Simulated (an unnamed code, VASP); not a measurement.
# MoSe2 in two plane-wave programs

One calculation is typed for both programs; each brings its own data sets. How far apart do they land? The structure shown comes from an earlier run, which isn't shown and may have moved the atoms alone.

Program: the unnamed code. Level of theory: plane waves, with VASP 6.6.1 beside it; PBEsol. Results are calculated unless marked as measured.

## Step 1: Starting point

The structure is hexagonal, space group P6_3/mmc (No. 194). Conventional cell: a = 3.269 Å, b = 3.269 Å, c = 13.127 Å, α = 90.00°, β = 90.00°, γ = 120.00°. Nearest to Mo lie 6 Se at 2.52 Å. Se has 3 Mo at 2.52 Å nearest. Farther neighbours and most contacts between anions are not listed.

## Step 2: unnamed code: elastic constants, PBEsol

The unnamed code runs on its default PAW (the set named soft_2) files.

Elastic constants are differences of stresses under small strains, so they test the stress and the mesh.

input.yaml reads:

```yaml
crystal:
  lattice:
    - [3.2692869016, 0.0, 0.0]
    - [-1.6346434508, 2.831285509, 0.0]
    - [0.0, 0.0, 13.1273673457]
  atoms:
    - { symbol: Mo, position: [0.6666666667, 0.3333333333, 0.75] }
    - { symbol: Mo, position: [0.3333333333, 0.6666666667, 0.25] }
    - { symbol: Se, position: [0.3333333333, 0.6666666667, 0.8767857825] }
    - { symbol: Se, position: [0.6666666667, 0.3333333333, 0.3767857825] }
    - { symbol: Se, position: [0.3333333333, 0.6666666667, 0.6232142175] }
    - { symbol: Se, position: [0.6666666667, 0.3333333333, 0.1232142175] }
kpoints:
  mp_grid: { grid: [9, 9, 2] }
hamiltonian:
  xc: pbesol
scf:
  occupations: { method: gaussian, width: 0.02 }
output:
  forces: true
  stress: true
  eigenvalues: true
elastic:
  mode: relaxed_ion
  stencil: two_point
```

Launch:

```console
$ dft run input.yaml --threads 4 --pin off --max-ram 16384MiB --backend cpu --events-out ev --progress --plain --runs-dir out
```

Numbers of over 12 decimals in the logs are rounded to 6 here.

Output:

```text
Engine: dft, x86_64-unknown-linux-gnu
Pseudopotentials: kind: paw
Pseudopotential: Mo, paw, valence charge 14, recommended cutoff 420 eV (normal), Mo.paw
Pseudopotential: Se, paw, valence charge 16, recommended cutoff 420 eV (normal), Se.paw
Functional definition: PBEsol
  exchange = pbesol_x
  correlation = pbesol_c
Crystal: 6 atoms, lattice volume = 121.511 Å³
Basis set: ecut = 420 eV, 2419 PW (Γ), exchange–correlation on 48×48×180 points (8 copies of the dense FFT grid, shifted against one another)
Bands: 56, of which v1, the nominal top of the filled ones, is band 46 counted from 1 (45 counted from 0)
Symmetry: 24 space group operations
Space group: P63/mmc (ITA 194), of the structure as read, at distance tolerance 5.0e-5 Å
k-points: 24 of 162
Non-local potential: Mo, projectors of the file, l = 0: 3, l = 1: 2, l = 2: 2, l = 3: 1
Non-local potential: Se, projectors of the file, l = 0: 2, l = 1: 2, l = 2: 3, l = 3: 1
PAW form: soft (Blöchl's): semilocal exchange-correlation on the pseudo side does not see the compensation charge
PAW frozen core: Mo, regenerated for the run's functional, and the local potential with it (the file was generated under x = pbe(κ = 0.804, μ = 0.219515), c = pbe(β = 0.066725))
PAW frozen core: Se, regenerated for the run's functional, and the local potential with it (the file was generated under x = pbe(κ = 0.804, μ = 0.219515), c = pbe(β = 0.066725))
PAW one-centre angular grid: Mo, 590 points (default); XC on 64 Gauss nodes
PAW one-centre angular grid: Se, 590 points (default); XC on 64 Gauss nodes
Initial density: superposition of atomic densities (neutral atoms: chi_scale 0, normalization atom), corrected by the library's trained network
Initial wavefunctions: pseudopotential atomic-orbital guess
Functional: x = pbesol(κ = 0.804, μ = 0.123457), c = pbesol(β = 0.046)
SCF iter   1: F=—  HF=-31496.073771 eV  |F-HF|=—  |Δ(HF+E_count)|=         —  Δρ=5.60e-3  dr2=1.85e-2  ethr=1.77e-3  ⟨swp⟩=6.5  Hψ=4724  notcnv=0  defer=2
preconditioner: auto → Resta (q_TF=auto, 2.605 Å⁻¹)  ε∞=6.4  [insulator: Δε(μ)=0.989 eV  Ē_g=8.676 eV  σ=0.020 eV  W_gap=1.00  n_scr=40 (ndim 8)  ℏωp=20.2 eV  f_vac=0.054  D(μ)=0.00/eV (n_scr^D=0)  ε∞_Penn≈6.4]
SCF iter   2: F=—  HF=-31496.077188 eV  |F-HF|=—  |Δ(HF+E_count)|=   3.42e-3  Δρ=2.98e-3  dr2=4.85e-3  ethr=2.01e-5  ⟨swp⟩=2.0  Hψ=2249  notcnv=0  defer=50
SCF iter   3: F=—  HF=-31496.078737 eV  |F-HF|=—  |Δ(HF+E_count)|=   1.55e-3  Δρ=1.54e-3  dr2=1.16e-3  ethr=5.27e-6  ⟨swp⟩=2.0  Hψ=1697  notcnv=0  defer=50
SCF iter   4: F=—  HF=-31496.079333 eV  |F-HF|=—  |Δ(HF+E_count)|=   5.96e-4  Δρ=2.52e-4  dr2=7.87e-5  ethr=1.26e-6  ⟨swp⟩=2.9  Hψ=2347  notcnv=0  defer=50
SCF iter   5: F=—  HF=-31496.079302 eV  |F-HF|=—  |Δ(HF+E_count)|=   3.11e-5  Δρ=8.18e-5  dr2=1.31e-5  ethr=8.55e-8  ⟨swp⟩=2.0  Hψ=2350  notcnv=0  defer=50
SCF iter   6: F=—  HF=-31496.079312 eV  |F-HF|=—  |Δ(HF+E_count)|=   9.71e-6  Δρ=1.78e-5  dr2=5.82e-7  ethr=1.42e-8  ⟨swp⟩=2.0  Hψ=1638  notcnv=0  defer=50
SCF iter   7: F=—  HF=-31496.079307 eV  |F-HF|=—  |Δ(HF+E_count)|=   5.12e-6  Δρ=3.89e-6  dr2=3.77e-8  ethr=6.33e-10  ⟨swp⟩=2.0  Hψ=1772  notcnv=0  defer=50
SCF iter   8: F=—  HF=-31496.079307 eV  |F-HF|=—  |Δ(HF+E_count)|=   3.31e-8  Δρ=1.23e-6  dr2=2.87e-9  ethr=4.10e-11  ⟨swp⟩=2.1  Hψ=2231  notcnv=0  defer=50
SCF iter   9: F=—  HF=-31496.079307 eV  |F-HF|=—  |Δ(HF+E_count)|=   2.13e-9  Δρ=2.77e-7  dr2=9.42e-11  ethr=3.11e-12  ⟨swp⟩=2.0  Hψ=1707  notcnv=0  defer=50
SCF iter  10: F=—  HF=-31496.079307 eV  |F-HF|=—  |Δ(HF+E_count)|=  7.28e-11  Δρ=6.71e-8  dr2=4.17e-12  ethr=1.02e-13 (applied; sched 1.00e-12)  ⟨swp⟩=2.2  Hψ=2216  notcnv=0  defer=50
[...]
SCF 1 converged in 12 iterations: F = -31496.079307 eV  dr2 = 1.53e-14
  greatest PAW one-centre occupation: 1.000 electrons in one spin orbital (limit 2), on the Se atom at site 5 (counted from 0), in its partial waves of l = 2
relax step   1: F+E_penalty+E_count = -31496.07930700 eV  Δ(F+E_penalty+E_count) = +0.000e0 eV  max|allowed force component| = 3.970e-4 eV/Å  Δτ_max = 0.0000 Å  (12 SCF iters, accepted)
Initial density: handed on by an earlier stage of this run
Initial wavefunctions: pseudopotential atomic-orbital guess (no wavefunctions were taken with the density)
[...]
SCF iter  10: F=-31496.079288 eV  HF=-31496.079288 eV  |F-HF|=3.64e-12  |Δ(HF+E_count)|=  7.28e-12  Δρ=1.62e-9  dr2=5.55e-15  ethr=1.00e-12  ⟨swp⟩=4.0  Hψ=9763  notcnv=0
SCF 33 converged in 10 iterations: F = -31496.079288 eV  dr2 = 5.55e-15
relax step   6: F+E_penalty+E_count = -31496.07928827 eV  Δ(F+E_penalty+E_count) = -3.773e-8 eV  max|allowed force component| = 7.501e-6 eV/Å  Δτ_max = 0.0002 Å  (10 SCF iters, accepted)
iter 1 solved again at ethr=1.00e-12 eV; its pass at ethr=3.10e-3 eV (dr2=1.72e-11 eV) is discarded
SCF iter   1: F=—  HF=-31496.079320 eV  |F-HF|=—  |Δ(HF+E_count)|=         —  Δρ=1.97e-7  dr2=1.86e-11  ethr=1.00e-12  ⟨swp⟩=2.3  Hψ=9717  notcnv=0
SCF iter   2: F=—  HF=-31496.079288 eV  |F-HF|=—  |Δ(HF+E_count)|=   3.14e-5  Δρ=1.11e-7  dr2=1.47e-11  ethr=2.02e-14 (applied; sched 1.00e-12)  ⟨swp⟩=3.1  Hψ=6446  notcnv=0
SCF iter   3: F=—  HF=-31496.079288 eV  |F-HF|=—  |Δ(HF+E_count)|=  3.64e-12  Δρ=6.44e-8  dr2=2.13e-12  ethr=1.60e-14 (applied; sched 1.00e-12)  ⟨swp⟩=1.1  Hψ=2803  notcnv=0
SCF iter   4: F=—  HF=-31496.079288 eV  |F-HF|=—  |Δ(HF+E_count)|=    0.00e0  Δρ=4.65e-8  dr2=1.00e-12  ethr=2.32e-15 (applied; sched 1.00e-12)  ⟨swp⟩=1.0  Hψ=2800  notcnv=0
SCF iter   5: F=—  HF=-31496.079288 eV  |F-HF|=—  |Δ(HF+E_count)|=  3.64e-12  Δρ=2.26e-8  dr2=2.28e-13  ethr=1.09e-15 (applied; sched 1.00e-12)  ⟨swp⟩=1.0  Hψ=2800  notcnv=0
SCF iter   6: F=—  HF=-31496.079288 eV  |F-HF|=—  |Δ(HF+E_count)|=  3.64e-12  Δρ=2.09e-8  dr2=2.08e-13  ethr=1.00e-12  ⟨swp⟩=3.0  Hψ=7523  notcnv=0
SCF iter   7: F=—  HF=-31496.079288 eV  |F-HF|=—  |Δ(HF+E_count)|=  3.64e-12  Δρ=1.53e-8  dr2=1.14e-13  ethr=2.26e-16 (applied; sched 1.00e-12)  ⟨swp⟩=1.0  Hψ=2800  notcnv=0
SCF iter   8: F=-31496.079288 eV  HF=-31496.079288 eV  |F-HF|=0.00e0  |Δ(HF+E_count)|=  3.64e-12  Δρ=8.80e-9  dr2=3.70e-14  ethr=1.00e-12  ⟨swp⟩=3.0  Hψ=6642  notcnv=0
SCF 34 converged in 8 iterations: F = -31496.079288 eV  dr2 = 3.70e-14
SCF converged after 10 iterations
Free energy (F): -31496.079307 eV
Harris-Foulkes:  -31496.079307 eV  (|F-HF|=3.64e-12)
Internal energy: -31496.079307 eV  (E = F + TS)
E sigma→0 (E₀):  -31496.079307 eV
Fermi energy:    12.645574 eV
--- Per-component energies (eV) ---
  E_band       = -1647.301001
  E_kinetic    = 1360.540646
  E_local      = -12074.643501  (includes V_loc(G=0)·N_el)
  E_nonlocal   = -2079.595942
  E_hartree    = 5709.694042
  E_xc         = -780.670916
  E_vxc        = -852.664873  (∫ρ·V_xc dr)
  E_paw        = -13759.767861  (= ΣΔE_a)
  E_vpaw       = 579.676919  (= ΣTr[D̂ρ^β])
  E_aug_tail   = -0.002334  (compensation charges beyond the density's cutoff)
  E_ewald      = -9876.085841
  E_core_change = 4.452400  (= ΣΔE_core)
  E_smearing   = -0.000000  (= −TS)
  E_closure    = -0.000000  (closes the sum)
  Σ components = -31496.079307   (vs F -31496.079307, Δ=0.00e0)
--- Forces (eV/Å), atoms counted from 1 ---
  atom   1  Mo    -0.00000000    -0.00000000     0.00000000
  atom   2  Mo     0.00000000     0.00000000     0.00000000
  atom   3  Se    -0.00000000     0.00000000    -0.00000000
  atom   4  Se     0.00000000    -0.00000000    -0.00000000
  atom   5  Se    -0.00000000     0.00000000     0.00000000
  atom   6  Se     0.00000000    -0.00000000     0.00000000
  max |Σ_I F_I| component: 3.47e-18 eV/Å
--- Stress (GPa, compression-positive) ---
       -0.000918       0.000000       0.000000
       -0.000000      -0.000918       0.000000
        0.000000       0.000000       0.001176
  P = ⅓ Tr σ = -0.0002 GPa (-0.002 kbar)
--- Band table (eV; the first three rows and the last of 24) ---
  k-point 0: bands = [... 42 lower, 10.7427, 11.0655, 11.2530, 12.1491, 14.7884, 14.7884, 14.8441, 14.8441, ... 6 higher]
  k-point 1: bands = [... 42 lower, 10.7244, 10.7244, 11.9465, 11.9465, 14.8057, 14.8057, 14.8057, 14.8057, ... 6 higher]
  k-point 2: bands = [... 42 lower, 10.7106, 11.1031, 11.5266, 11.8937, 14.3415, 14.3903, 14.4872, 14.5950, ... 6 higher]
  k-point 23: bands = [... 42 lower, 9.6404, 9.6404, 11.8206, 11.8206, 13.4255, 13.4255, 14.3375, 14.3375, ... 6 higher]
--- Elastic constants: 3 strain directions × 2 members + reference (group order 24) ---
  dense FFT box of the reference and of every strained cell: 24×24×90
  strains applied: 11, 33, 23; error gains: componentwise 1.00 (the most a stress slope's error grows in a printed constant), spectral 1.41 (1 for all six strains in a standard setting)
  reference relaxed by the batch: 3 steps; max|allowed force component| 3.97e-4 eV/Å at the deck's positions, 8.04e-9 at the last accepted step, 2.74e-9 by the solve of record
  largest displacement 2.3e-5 Å; the constants are those of the deck's cell at these positions:
  atoms:
    - { symbol: Mo, position: [0.666667, 0.333333, 0.750000] }
    - { symbol: Mo, position: [0.333333, 0.666667, 0.25] }
    - { symbol: Se, position: [0.333333, 0.666667, 0.876788] }
    - { symbol: Se, position: [0.666667, 0.333333, 0.376788] }
    - { symbol: Se, position: [0.333333, 0.666667, 0.623212] }
    - { symbol: Se, position: [0.666667, 0.333333, 0.123212] }
  C = ∂σ_k/∂η_j (tension-positive GPa; Voigt order 11 22 33 23 13 12):
       181.902     40.270      6.865      0.000      0.000      0.000
        40.270    181.902      6.865      0.000      0.000     -0.000
         6.870      6.870     27.770      0.000      0.000     -0.000
         0.000      0.000      0.000     13.307      0.000      0.000
         0.000      0.000      0.000      0.000     13.307      0.000
        -0.000     -0.000      0.000      0.000      0.000     70.816
  reference stress σ⁰ (GPa):      0.001      0.001     -0.001     -0.000     -0.000     -0.000
  C* (energy form; C + prestress term) asymmetry max|C*_kj − C*_jk| = 2.803e-3 GPa — a small one proves nothing (zero by symmetry where the batch's group is 432, −43m or m−3m); a large one is finite-difference/SCF noise where every solve meets its electron count
  moduli (Voigt/Reuss/Hill, GPa): K = 55.51/24.28/39.89   G = 41.99/21.43/31.71   E = 75.20   ν = 0.186
  mechanically stable: yes (min eigenvalue of sym C = 13.31 GPa)
  strain η (Voigt 11):  stress-route row diagonal C_11 = 181.90 GPa, energy-path curvature d²(F+E_count+ΔE)/dδ²/Ω₀ = 181.57 GPa
         δ    σ_11 (GPa)             F (eV)   n_scf  n_hpsi   n_pw
    -2.000e-3      -0.3660      -31496.0790325       5   32679   2419   relax 4 steps, max|allowed force component| 1.27e-5 eV/Å
     2.000e-3       0.3616      -31496.0790320       6   32836   2424   relax 4 steps, max|allowed force component| 2.08e-7 eV/Å
  strain η (Voigt 33):  stress-route row diagonal C_33 = 27.77 GPa, energy-path curvature d²(F+E_count+ΔE)/dδ²/Ω₀ = 28.17 GPa
         δ    σ_33 (GPa)             F (eV)   n_scf  n_hpsi   n_pw
    -2.000e-3      -0.0584      -31496.0792608       7   19360   2419   relax 3 steps, max|allowed force component| 1.27e-6 eV/Å
     2.000e-3       0.0527      -31496.0792617       6   15778   2419   relax 3 steps, max|allowed force component| 1.52e-6 eV/Å
  strain η (Voigt 23):  stress-route row diagonal C_44 = 13.31 GPa, energy-path curvature d²(F+E_count+ΔE)/dδ²/Ω₀ = 13.00 GPa
         δ    σ_23 (GPa)             F (eV)   n_scf  n_hpsi   n_pw
    -2.000e-3      -0.0266      -31496.0792883       5   33296   2419   relax 4 steps, max|allowed force component| 1.34e-5 eV/Å
     2.000e-3       0.0266      -31496.0792883       8   42529   2419   relax 6 steps, max|allowed force component| 7.50e-6 eV/Å
```

Elapsed: 67 s, on 4 threads of Intel Xeon 6975P-C (Granite Rapids), shared host; peak memory 0.71 GiB.

[end of part 1 of 2]

[Lines on the potential files, build, host, timing and source positions are cut from VASP's logs without a mark.]

[Logs are printed without paths, hosts, clocks, repeated set-up lines and the standing remarks that a program may print on its own settings, such as how far it seeks lower states.]

[Hosts, paths, dates, database ids (printed as entryN), source tags and the programs' standing remarks are cut or masked in the printed files.]

[VASP runs that did not converge can be left out without a line of their own.]
